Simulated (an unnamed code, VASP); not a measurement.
# ZrO2: VASP beside the unnamed code, part 2 of 2

One calculation is typed for both programs; each brings its own data sets and cutoff. How far apart do they land? The cell is taken from a series of VASP runs on this material, whose earlier steps may have relaxed, scaled or displaced it; both programs get it as it stands.

VASP 6.6.1 and the unnamed code.

So far: Starting point; the unnamed code: elastic constants, LDA.

## 3. VASP: elastic constants, LDA

Level of this step: LDA; plane waves and PAW (Zr_sv, O) (VASP).

The same cell, functional (in two slightly different forms), mesh and smearing now go to VASP, with its own data sets and cutoff.

Lines of VASP's logs that name or quote its potential files are left out.

File INCAR:

```
SYSTEM = ZrO2
PREC = Accurate
ENCUT = 800
EDIFF = 1E-08
NELM = 100
ISMEAR = 0
SIGMA = 0.03
LREAL = .FALSE.
ALGO = Normal
GGA = CA
NBANDS = 18
LASPH = .TRUE.
LORBIT = 11
LWAVE = .FALSE.
LCHARG = .FALSE.
KPAR = 4
IBRION = 6
NFREE = 2
POTIM = 0.015
ISIF = 3
NSW = 1
```

File POSCAR:

```
ZrO2
1.0
    0.0000000000      2.5154638712      2.5154638712
    2.5154638712      0.0000000000      2.5154638712
    2.5154638712      2.5154638712      0.0000000000
Zr O
1 2
Direct
    0.0000000000      0.0000000000      0.0000000000
    0.7500000000      0.7500000000      0.7500000000
    0.2500000000      0.2500000000      0.2500000000
```

File KPOINTS:

```
Automatic mesh
0
Gamma
10 10 10
0 0 0
```

The projector-augmented-wave data sets are Zr_sv and O (LDA family, release 64).

On the command line:

```console
$ mpirun -np 4 vasp_std
```

Numbers of over 12 decimals in the logs are rounded to 6 here.

The program printed:

```text
[banner, memory and clock lines left out]
running    4 mpi-ranks, on    1 nodes
 distrk:  each k-point on    1 cores,    4 groups
 distr:  one band on    1 cores,    1 groups

 POSCAR found type information on POSCAR ZrO
 POSCAR found :  2 types and       3 ions
 LDA part: xc-table for (Slater(with rela. corr.)+CA(PZ))
 , standard interpolation
 POSCAR, INCAR and KPOINTS ok, starting setup
 FFT: planning ... GRIDC
 FFT: planning ... GRID_SOFT
 FFT: planning ... GRID
 WAVECAR not read
 entering main loop
       N       E                     dE             d eps       ncg     rms          rms(c)
DAV:   1     0.238925604853E+03    0.23893E+03   -0.18733E+04  1692   0.195E+03
DAV:   2    -0.249288471480E+02   -0.26385E+03   -0.25711E+03  2046   0.421E+02
DAV:   3    -0.370528669819E+02   -0.12124E+02   -0.12071E+02  2254   0.883E+01
DAV:   4    -0.375052105668E+02   -0.45234E+00   -0.45201E+00  2344   0.122E+01
DAV:   5    -0.375117353385E+02   -0.65248E-02   -0.65244E-02  2204   0.156E+00    0.263E+01
DAV:   6    -0.315444849388E+02    0.59673E+01   -0.24546E+01  1746   0.413E+01    0.970E+00
DAV:   7    -0.314502010414E+02    0.94284E-01   -0.13353E+00  2270   0.855E+00    0.756E+00
DAV:   8    -0.313885266653E+02    0.61674E-01   -0.23484E-01  1762   0.452E+00    0.100E+00
DAV:   9    -0.313844366767E+02    0.40900E-02   -0.29085E-02  1990   0.127E+00    0.478E-01
DAV:  10    -0.313844503245E+02   -0.13648E-04   -0.42272E-03  1806   0.660E-01    0.234E-01
DAV:  11    -0.313843938118E+02    0.56513E-04   -0.10154E-03  1714   0.312E-01    0.102E-01
DAV:  12    -0.313843513264E+02    0.42485E-04   -0.14545E-04  1818   0.108E-01    0.556E-03
DAV:  13    -0.313843514809E+02   -0.15449E-06   -0.37542E-06  2026   0.184E-02    0.460E-03
DAV:  14    -0.313843513788E+02    0.10213E-06   -0.51998E-07  2132   0.551E-03    0.366E-03
DAV:  15    -0.313843513636E+02    0.15137E-07   -0.53894E-08  1948   0.220E-03    0.499E-04
DAV:  16    -0.313843513626E+02    0.10164E-08   -0.30375E-09   862   0.453E-04
   1 F= -.31384351E+02 E0= -.31384351E+02  d E =-.358225E-22
[... from here on, the cycles between the ionic steps are left out ...]
   2 F= -.31372022E+02 E0= -.31372022E+02  d E =-.119258E-24
   3 F= -.31370847E+02 E0= -.31370847E+02  d E =-.206104E-26
   9 F= -.31381964E+02 E0= -.31381964E+02  d E =-.285154E-22
  10 F= -.31381964E+02 E0= -.31381964E+02  d E =-.284569E-22
  11 F= -.31381964E+02 E0= -.31381964E+02  d E =-.284614E-22
  12 F= -.31381964E+02 E0= -.31381964E+02  d E =-.284548E-22
  13 F= -.31381964E+02 E0= -.31381964E+02  d E =-.284940E-22
  14 F= -.31383653E+02 E0= -.31383653E+02  d E =-.310951E-22
  15 F= -.31383653E+02 E0= -.31383653E+02  d E =-.307780E-22
  16 F= -.31383060E+02 E0= -.31383060E+02  d E =-.440402E-22
 Finite differences progress:
  Degree of freedom:   8/  8
  Displacement:        1/  2
  Total:              15/ 16
 bond charge predicted
       N       E                     dE             d eps       ncg     rms          rms(c)
DAV:   1    -0.313826483328E+02    0.41208E-03   -0.31661E+00  6162   0.118E+01    0.323E-01
DAV:   2    -0.313837353739E+02   -0.10870E-02   -0.30081E-02  7036   0.128E+00    0.181E-01
DAV:   3    -0.313830502824E+02    0.68509E-03   -0.23277E-03  7554   0.408E-01    0.413E-02
DAV:   4    -0.313830638905E+02   -0.13608E-04   -0.29611E-04  6482   0.128E-01    0.245E-02
DAV:   5    -0.313830619385E+02    0.19520E-05   -0.50951E-06  7294   0.199E-02    0.156E-02
DAV:   6    -0.313830604308E+02    0.15077E-05   -0.39273E-06  6410   0.193E-02    0.206E-03
DAV:   7    -0.313830604201E+02    0.10676E-07   -0.69869E-07  6510   0.703E-03    0.121E-03
DAV:   8    -0.313830604196E+02    0.49613E-09   -0.33154E-08  6406   0.147E-03
  17 F= -.31383060E+02 E0= -.31383060E+02  d E =-.438431E-22
 Finite differences progress:
  Degree of freedom:   8/  8
  Displacement:        2/  2
  Total:              16/ 16
```

OUTCAR, selected parts (step 3):

```text
ion  position               nearest neighbor table
   1  0.000  0.000  0.000-   2 2.18   2 2.18   3 2.18   3 2.18   2 2.18   2 2.18   3 2.18   3 2.18

  LATTYP: Found a face centered cubic cell.
 ALAT       =     5.0309277424

 Subroutine GETGRP returns: Found 48 space group operations
 (whereof 48 operations were pure point group operations)

The static configuration has the point symmetry O_h .

 Found     47 irreducible k-points:

   k-points           NKPTS =     47   k-points in BZ     NKDIM =     47   number of bands    NBANDS=     18

   dimension x,y,z NGX =    36 NGY =   36 NGZ =   36
   dimension x,y,z NGXF=    72 NGYF=   72 NGZF=   72

   ENCUT  =  800.0 eV  58.80 Ry    7.67 a.u.   8.20  8.20  8.20*2*pi/ulx,y,z

   NELECT =      24.0000    total number of electrons

 k-points in reciprocal lattice and weights: Automatic mesh
   0.00000000  0.00000000  0.00000000       0.001
   0.10000000  0.00000000  0.00000000       0.008
   0.20000000  0.00000000  0.00000000       0.008
   0.30000000  0.00000000  0.00000000       0.008
   0.40000000  0.00000000  0.00000000       0.008
   0.50000000  0.00000000  0.00000000       0.004
   0.10000000  0.10000000  0.00000000       0.006
   0.20000000  0.10000000  0.00000000       0.024
   0.30000000  0.10000000  0.00000000       0.024
[...]
-0.30000000  0.40000000  0.20000000       0.024
  -0.30000000  0.50000000  0.20000000       0.012

 average (electrostatic) potential at core
       1 -75.0908       2 -67.3046       3 -67.3042

 E-fermi :   7.5357

 k-point     1 :       0.0000    0.0000    0.0000
  band No.  band energies     occupation
    ...
      8       1.8497      2.00000
      9       1.8679      2.00000
     10       6.7742      2.00000
     11       6.7879      2.00000
     12       6.8012      2.00000
     13      10.6678      0.00000
     14      10.6691      0.00000
     15      13.9930      0.00000
     16      17.1163      0.00000
     17      17.1668      0.00000
    ...

 k-point     2 :       0.1000    0.0000    0.0000
  band No.  band energies     occupation
    ...
      8       1.9556      2.00000
      9       2.1604      2.00000
     10       6.5299      2.00000
     11       6.5823      2.00000
     12       6.5968      2.00000
     13      10.8822      0.00000
     14      10.8887      0.00000
     15      14.3290      0.00000
     16      16.7163      0.00000
     17      16.9895      0.00000
    ...

 k-point     3 :       0.2000    0.0000    0.0000
  band No.  band energies     occupation
    ...
      8       2.2208      2.00000
      9       2.9171      2.00000
     10       5.9735      2.00000
     11       6.1707      2.00000
     12       6.1791      2.00000
     13      11.2810      0.00000
     14      11.2993      0.00000
     15      14.5952      0.00000
     16      16.3681      0.00000
     17      16.6304      0.00000
    ...

  Total        0.0267850      0.0229836      0.0229836      0.0000000     -0.1206030      0.0000000
  in kB        1.3480859      1.1567652      1.1567652      0.0000000     -6.0699423      0.0000000
  external PRESSURE =       1.2205388 kB  Pullay stress =       0.0000000 kB

  energy-cutoff  :      800.00
  volume of cell :       31.83
      direct lattice vectors                 reciprocal lattice vectors
     0.000000000  2.515463871  2.515463871    -0.198770495  0.198770495  0.198770495
     2.515463871  0.000000000  2.515463871     0.198770495 -0.198770495  0.198770495
     2.515463871  2.515463871  0.000000000     0.198770495  0.198770495 -0.198770495

 POSITION                                       TOTAL-FORCE (eV/Angst)
 -----------------------------------------------------------------------------------
      0.00000      0.00000      0.00000        -0.046444      0.000000      0.000000
      3.75820      3.77320      3.77320         0.172082      0.000000      0.000000
      1.25773      1.25773      1.25773        -0.125638      0.000000      0.000000
 -----------------------------------------------------------------------------------
    total drift:                               -0.000129     -0.000000      0.000000

  FREE ENERGIE OF THE ION-ELECTRON SYSTEM (eV)
  ---------------------------------------------------
  free  energy   TOTEN  =       -31.3830604196 eV

  energy  without entropy=      -31.3830604196  energy(sigma->0) =      -31.38306042

  SYMMETRIZED ELASTIC MODULI (kBar)
 Direction    XX          YY          ZZ          XY          YZ          ZX
 --------------------------------------------------------------------------------
 XX        5778.2350   1192.0352   1192.0352     -0.0000     -0.0000     -0.0000
 YY        1192.0352   5778.2350   1192.0352      0.0000      0.0000      0.0000
 ZZ        1192.0352   1192.0352   5778.2350     -0.0000     -0.0000     -0.0000
 XY          -0.0000      0.0000     -0.0000   1072.1692      0.0000      0.0000
 YZ          -0.0000      0.0000     -0.0000      0.0000   1072.1692      0.0000
 ZX          -0.0000      0.0000     -0.0000      0.0000      0.0000   1072.1692
 --------------------------------------------------------------------------------

 Eigenvectors and eigenvalues of the dynamical matrix
 ----------------------------------------------------

   1 f  =   17.413058 THz   109.409470 2PiTHz  580.837095 cm-1    72.014589 meV
             X         Y         Z           dx          dy          dz
      0.000000  0.000000  0.000000    -0.000000    0.000000   -0.000000
      3.773196  3.773196  3.773196    -0.000000    0.000000   -0.707107
      1.257732  1.257732  1.257732     0.000000   -0.000000    0.707107

   2 f  =   17.413058 THz   109.409470 2PiTHz  580.837095 cm-1    72.014589 meV
             X         Y         Z           dx          dy          dz
      0.000000  0.000000  0.000000     0.000000   -0.000000    0.000000
      3.773196  3.773196  3.773196    -0.706350   -0.032699   -0.000000
      1.257732  1.257732  1.257732     0.706350    0.032699    0.000000

   3 f  =   17.413058 THz   109.409470 2PiTHz  580.837095 cm-1    72.014589 meV
             X         Y         Z           dx          dy          dz
      0.000000  0.000000  0.000000    -0.000000    0.000000   -0.000000
      3.773196  3.773196  3.773196     0.032699   -0.706350   -0.000000
      1.257732  1.257732  1.257732    -0.032699    0.706350    0.000000

   4 f  =    7.996931 THz    50.246202 2PiTHz  266.748921 cm-1    33.072636 meV
             X         Y         Z           dx          dy          dz
      0.000000  0.000000  0.000000    -0.075887   -0.503137   -0.036733
      3.773196  3.773196  3.773196     0.090468    0.599808    0.043791
      1.257732  1.257732  1.257732     0.090468    0.599808    0.043791

   5 f  =    7.996931 THz    50.246202 2PiTHz  266.748921 cm-1    33.072636 meV
             X         Y         Z           dx          dy          dz
      0.000000  0.000000  0.000000    -0.081943    0.048947   -0.501144
      3.773196  3.773196  3.773196     0.097688   -0.058352    0.597432
      1.257732  1.257732  1.257732     0.097688   -0.058352    0.597432

   6 f  =    7.996931 THz    50.246202 2PiTHz  266.748921 cm-1    33.072636 meV
             X         Y         Z           dx          dy          dz
      0.000000  0.000000  0.000000    -0.497777    0.068647    0.088098
      3.773196  3.773196  3.773196     0.593418   -0.081836   -0.105024
      1.257732  1.257732  1.257732     0.593418   -0.081836   -0.105024

   7 f/i=    0.005157 THz     0.032404 2PiTHz    0.172026 cm-1     0.021328 meV
             X         Y         Z           dx          dy          dz
      0.000000  0.000000  0.000000    -0.007946   -0.033168    0.859408
      3.773196  3.773196  3.773196    -0.003333   -0.013911    0.360448
      1.257732  1.257732  1.257732    -0.003333   -0.013911    0.360448

   8 f/i=    0.005157 THz     0.032404 2PiTHz    0.172026 cm-1     0.021328 meV
             X         Y         Z           dx          dy          dz
      0.000000  0.000000  0.000000     0.817230   -0.268090   -0.002791
      3.773196  3.773196  3.773196     0.342758   -0.112441   -0.001171
      1.257732  1.257732  1.257732     0.342758   -0.112441   -0.001171

   9 f/i=    0.005157 THz     0.032404 2PiTHz    0.172026 cm-1     0.021328 meV
             X         Y         Z           dx          dy          dz
      0.000000  0.000000  0.000000    -0.267987   -0.816561   -0.033992
      3.773196  3.773196  3.773196    -0.112398   -0.342478   -0.014257
      1.257732  1.257732  1.257732    -0.112398   -0.342478   -0.014257

 ELASTIC MODULI CONTR FROM IONIC RELAXATION (kBar)
 Direction    XX          YY          ZZ          XY          YZ          ZX
 --------------------------------------------------------------------------------
 XX          -0.0000     -0.0000     -0.0000      0.0000     -0.0000      0.0000
 YY          -0.0000     -0.0000     -0.0000      0.0000     -0.0000     -0.0000
 ZZ          -0.0000     -0.0000     -0.0000     -0.0000     -0.0000      0.0000
 XY           0.0000      0.0000     -0.0000   -327.8927     -0.0000      0.0000
 YZ          -0.0000     -0.0000     -0.0000     -0.0000   -327.8927      0.0000
 ZX           0.0000     -0.0000      0.0000      0.0000      0.0000   -327.8927
 --------------------------------------------------------------------------------

 TOTAL ELASTIC MODULI (kBar)
 Direction    XX          YY          ZZ          XY          YZ          ZX
 --------------------------------------------------------------------------------
 XX        5778.2350   1192.0352   1192.0352      0.0000     -0.0000      0.0000
 YY        1192.0352   5778.2350   1192.0352      0.0000      0.0000     -0.0000
 ZZ        1192.0352   1192.0352   5778.2350     -0.0000     -0.0000      0.0000
 XY           0.0000      0.0000     -0.0000    744.2765     -0.0000      0.0000
 YZ          -0.0000      0.0000     -0.0000     -0.0000    744.2765      0.0000
 ZX           0.0000     -0.0000      0.0000      0.0000      0.0000    744.2765
 --------------------------------------------------------------------------------

 total charge
# of ion       s       p       d       tot
------------------------------------------
    1        2.178   6.064   1.373   9.614
    2        1.550   3.541   0.000   5.091
    3        1.550   3.541   0.000   5.091
--------------------------------------------------
tot          5.279  13.145   1.373  19.797

[... 3 further parts left out ...]
```

CONTCAR:

```
ZrO2
   1.00000000000000
     0.0000000000000000    2.5154638712000001    2.5154638712000001
     2.5154638712000001    0.0000000000000000    2.5154638712000001
     2.5154638712000001    2.5154638712000001    0.0000000000000000
  Zr              O
     1     2
Direct
     0.0000000000000000    0.0000000000000000    0.0000000000000000
     0.7529815574319587    0.7470184425680413    0.7470184425680413
     0.2500000000000000    0.2500000000000000    0.2500000000000000
```

## 4. Comparison

Known differences besides the potentials themselves: the two LDA forms differ slightly; the cutoff is 420 eV in the unnamed code and 800 eV in VASP; VASP's log shows a relativistic correction to its local exchange, the unnamed code's none. Total energies have different zeros and are not compared.

Both answers:

| quantity | unnamed code | VASP | difference |
| --- | --- | --- | --- |
| C11 (GPa) | 573.0 | 577.8 | -0.83 % |
| C22 (GPa) | 573.0 | 577.8 | -0.83 % |
| C33 (GPa) | 573.0 | 577.8 | -0.83 % |
| C12 (GPa) | 115.6 | 119.2 | -3.01 % |
| C13 (GPa) | 115.6 | 119.2 | -3.01 % |
| C23 (GPa) | 115.6 | 119.2 | -3.01 % |
| C44 (GPa) | 72.4 | 74.4 | -2.69 % |
| C55 (GPa) | 72.4 | 74.4 | -2.69 % |
| C66 (GPa) | 72.4 | 74.4 | -2.69 % |

## 5. Results

* difference in C12 (elastic constants, LDA): -3.0 %

In words: The difference in C12 is -3.0 % (elastic constants, LDA), within the 5 % picked in this series as the mark of a large difference. How closely two codes agree says nothing of how well the functional describes the real material.

[Lines on the potential files, build, host, timing and source positions are cut from VASP's logs without a mark.]

[Logs are printed without paths, hosts, clocks, repeated set-up lines and the standing remarks that a program may print on its own settings, such as how far it seeks lower states.]

[Hosts, paths, dates, database ids (printed as entryN), source tags and the programs' standing remarks are cut or masked in the printed files.]
